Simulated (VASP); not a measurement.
## YNiI: pressure against volume, fitted and tested on a withheld row

System: YNiI, 1 Y, 1 Ni and 1 I in the cell, space group P-6m2. From the study “A VASP study of YNiI (PBEsol): structure first, properties next”.

Method: PBEsol, spin-polarised from a ferromagnetic start (one magnetic atom a cell); plane waves and PAW (Y_sv, Ni, I); invented cell (VASP 6.6.1). Settings shared by all rows: PAW datasets (Y_sv, Ni, I), PAW release PBE 64, 6×6×6 k-mesh, ENCUT 400 eV, ISMEAR 0, SIGMA 0.05 eV, starting moments 0 1 0 μB. Spin-orbit coupling is left out, and with elements this heavy it would split and shift bands near the Fermi level. The k-sampling is coarse for a metal, so the Fermi level, moments, pressures and the shape of the cell carry errors. Only the typed magnetic starts were tried, so the magnetic ground state may differ and with it the other results. All values are for a static lattice at zero temperature.

Each row is one run; the cell is scaled evenly and the fractional positions agree within 0.0002.

Results; the value marked ? is withheld:

| volume (Å³/atom) | pressure (GPa) |
| --- | --- |
| 19.05 | 6.37 |
| 19.455 | ? |
| 19.861 | 1.88 |
| 20.266 | 0.02 |
| 20.671 | -1.63 |
| 21.076 | -3.09 |
| 21.482 | -4.38 |

**Question.** What pressure should the row at volume = 19.455 Å³/atom hold? Fit a suitable law to the other rows.

**Law.** The bulk modulus is B = −dP/d ln V, and it changes with volume, so the pressure is fitted as a parabola in u = ln(V/20.266). In symbols, P = c0 + c1 u + c2 u², with pressure in GPa.

**Fit.** Least squares on 6 rows gives c0 = 0.019889, c1 = -88.5077 and c2 = 226.455.

| volume (Å³/atom) | u | computed | fit | computed − fit |
| --- | --- | --- | --- | --- |
| 19.05 | -0.061878 | 6.37 | 6.364 | 0.006 |
| 19.861 | -0.020187 | 1.88 | 1.899 | -0.019 |
| 20.266 | 0 | 0.02 | 0.020 | 0.000 |
| 20.671 | 0.019787 | -1.63 | -1.643 | 0.013 |
| 21.076 | 0.03919 | -3.09 | -3.101 | 0.011 |
| 21.482 | 0.058271 | -4.38 | -4.369 | -0.011 |

At V = 20.266, where u = 0, the slope gives B = −dP/d ln V = 88.5 GPa. The fit crosses zero pressure at u = 2.2e-4, V = 20.27 Å³/atom.

Shape and fractional positions are held, so this modulus can lie above that of a cell free to relax.

**Prediction.** At volume = 19.455 Å³/atom, u = -0.04084, so the law predicts 4.012 GPa. The computed value is 3.98 GPa, 0.032 below the prediction (0.8 % of it). The row lies between fitted rows, so this is an interpolation. The miss is 2.8 times the rms residual of the fit, 0.012.

Wall times in the study that this comes from, which may hold more runs than are used here (VASP, SCF, PBEsol, spin-polarised, YNiI, 3 atoms, k-mesh 6×6×6, cutoff 400 eV): 7 runs, 45 to 51 s each, on 1 MPI rank of AMD EPYC 7R43 (Zen 3), shared host.

[Hosts, paths, dates, database ids (printed as entryN), source tags and the programs' standing remarks are cut or masked in the printed files.]

[A measured line is paired with the nearest computed mode of its activity, which favours agreement.]

[In band tables of VASP the shares of atoms and orbitals are scaled to a sum of 1 inside the atoms' spheres.]
